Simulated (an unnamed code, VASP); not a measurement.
Two plane-wave programs on CaGaSiH

The input INCAR:

```
SYSTEM = CaGaSiH
PREC = Accurate
ENCUT = 520
EDIFF = 1E-7
ISMEAR = 0
SIGMA = 0.03
LREAL = .FALSE.
LASPH = .TRUE.
NELM = 60
ALGO = Fast
ISIF = 2
LWAVE = .FALSE.
LCHARG = .FALSE.
GGA = CA
NBANDS = 22
```

File KPOINTS:

```
Automatic mesh
0
G
  12 12 8
  0 0 0
```

The input POSCAR:

```
CaGaSiH
1.0
    3.9631699202      0.0000000000      0.0000000000
   -1.9815849601      3.4322058304      0.0000000000
    0.0000000000      0.0000000000      5.0752503333
Ca Ga Si H
1 1 1 1
Direct
    0.3333333333      0.6666666667      0.0000000000
    0.0000000000      0.0000000000      0.5568000000
    0.6666666667      0.3333333333      0.4337000000
    0.0000000000      0.0000000000      0.9250000000
```

Input for the unnamed code:

```yaml
crystal:
  lattice:
    - [3.9631699202, 0.0, 0.0]
    - [-1.9815849601, 3.4322058304, 0.0]
    - [0.0, 0.0, 5.0752503333]
  atoms:
    - { symbol: Ca, position: [0.3333333333, 0.6666666667, 0.0] }
    - { symbol: Ga, position: [0.0, 0.0, 0.5568] }
    - { symbol: Si, position: [0.6666666667, 0.3333333333, 0.4337] }
    - { symbol: H, position: [0.0, 0.0, 0.925] }
basis:
  ecutwfc: 420
kpoints:
  mp_grid: { grid: [12, 12, 8] }
hamiltonian:
  xc: lda
scf:
  occupations: { method: gaussian, width: 0.03 }
output:
  forces: true
  stress: true
  eigenvalues: true
```

Alike in both runs: task single point; functional LDA; k mesh 12 × 12 × 8; occupations gaussian, width 0.03 eV; no spin polarisation.

|  | VASP | unnamed code |
| --- | --- | --- |
| version | VASP 6.6.1 | unnamed code |
| potentials or method | VASP PAW LDA potentials, release 64 (Ca_sv, Ga_d, Si, H) | scalar-relativistic, plane waves, PAW |
| plane-wave cutoff (eV) | 520 | 420 |
| valence electrons in the cell | 28 | 28 |

The unnamed code gave:

| Item | Value |
| --- | --- |
| gap on the k mesh at the Fermi level (eV) | none |
| pressure (GPa) | -2.2 |
| largest component of the traceless stress (GPa) | 5.21 |
| rms of the force components (eV/Å) | 0.099 |

Task: What did VASP give for the same quantities?

Result: gap on the k mesh at the Fermi level (eV): none; pressure (GPa): -2.1; largest component of the traceless stress (GPa): 5.28; rms of the force components (eV/Å): 0.098.

Atom by atom the forces differ by 0.001 eV/Å (rms over components). A gap of «none» marks a metal or a gap that the smearing closes.
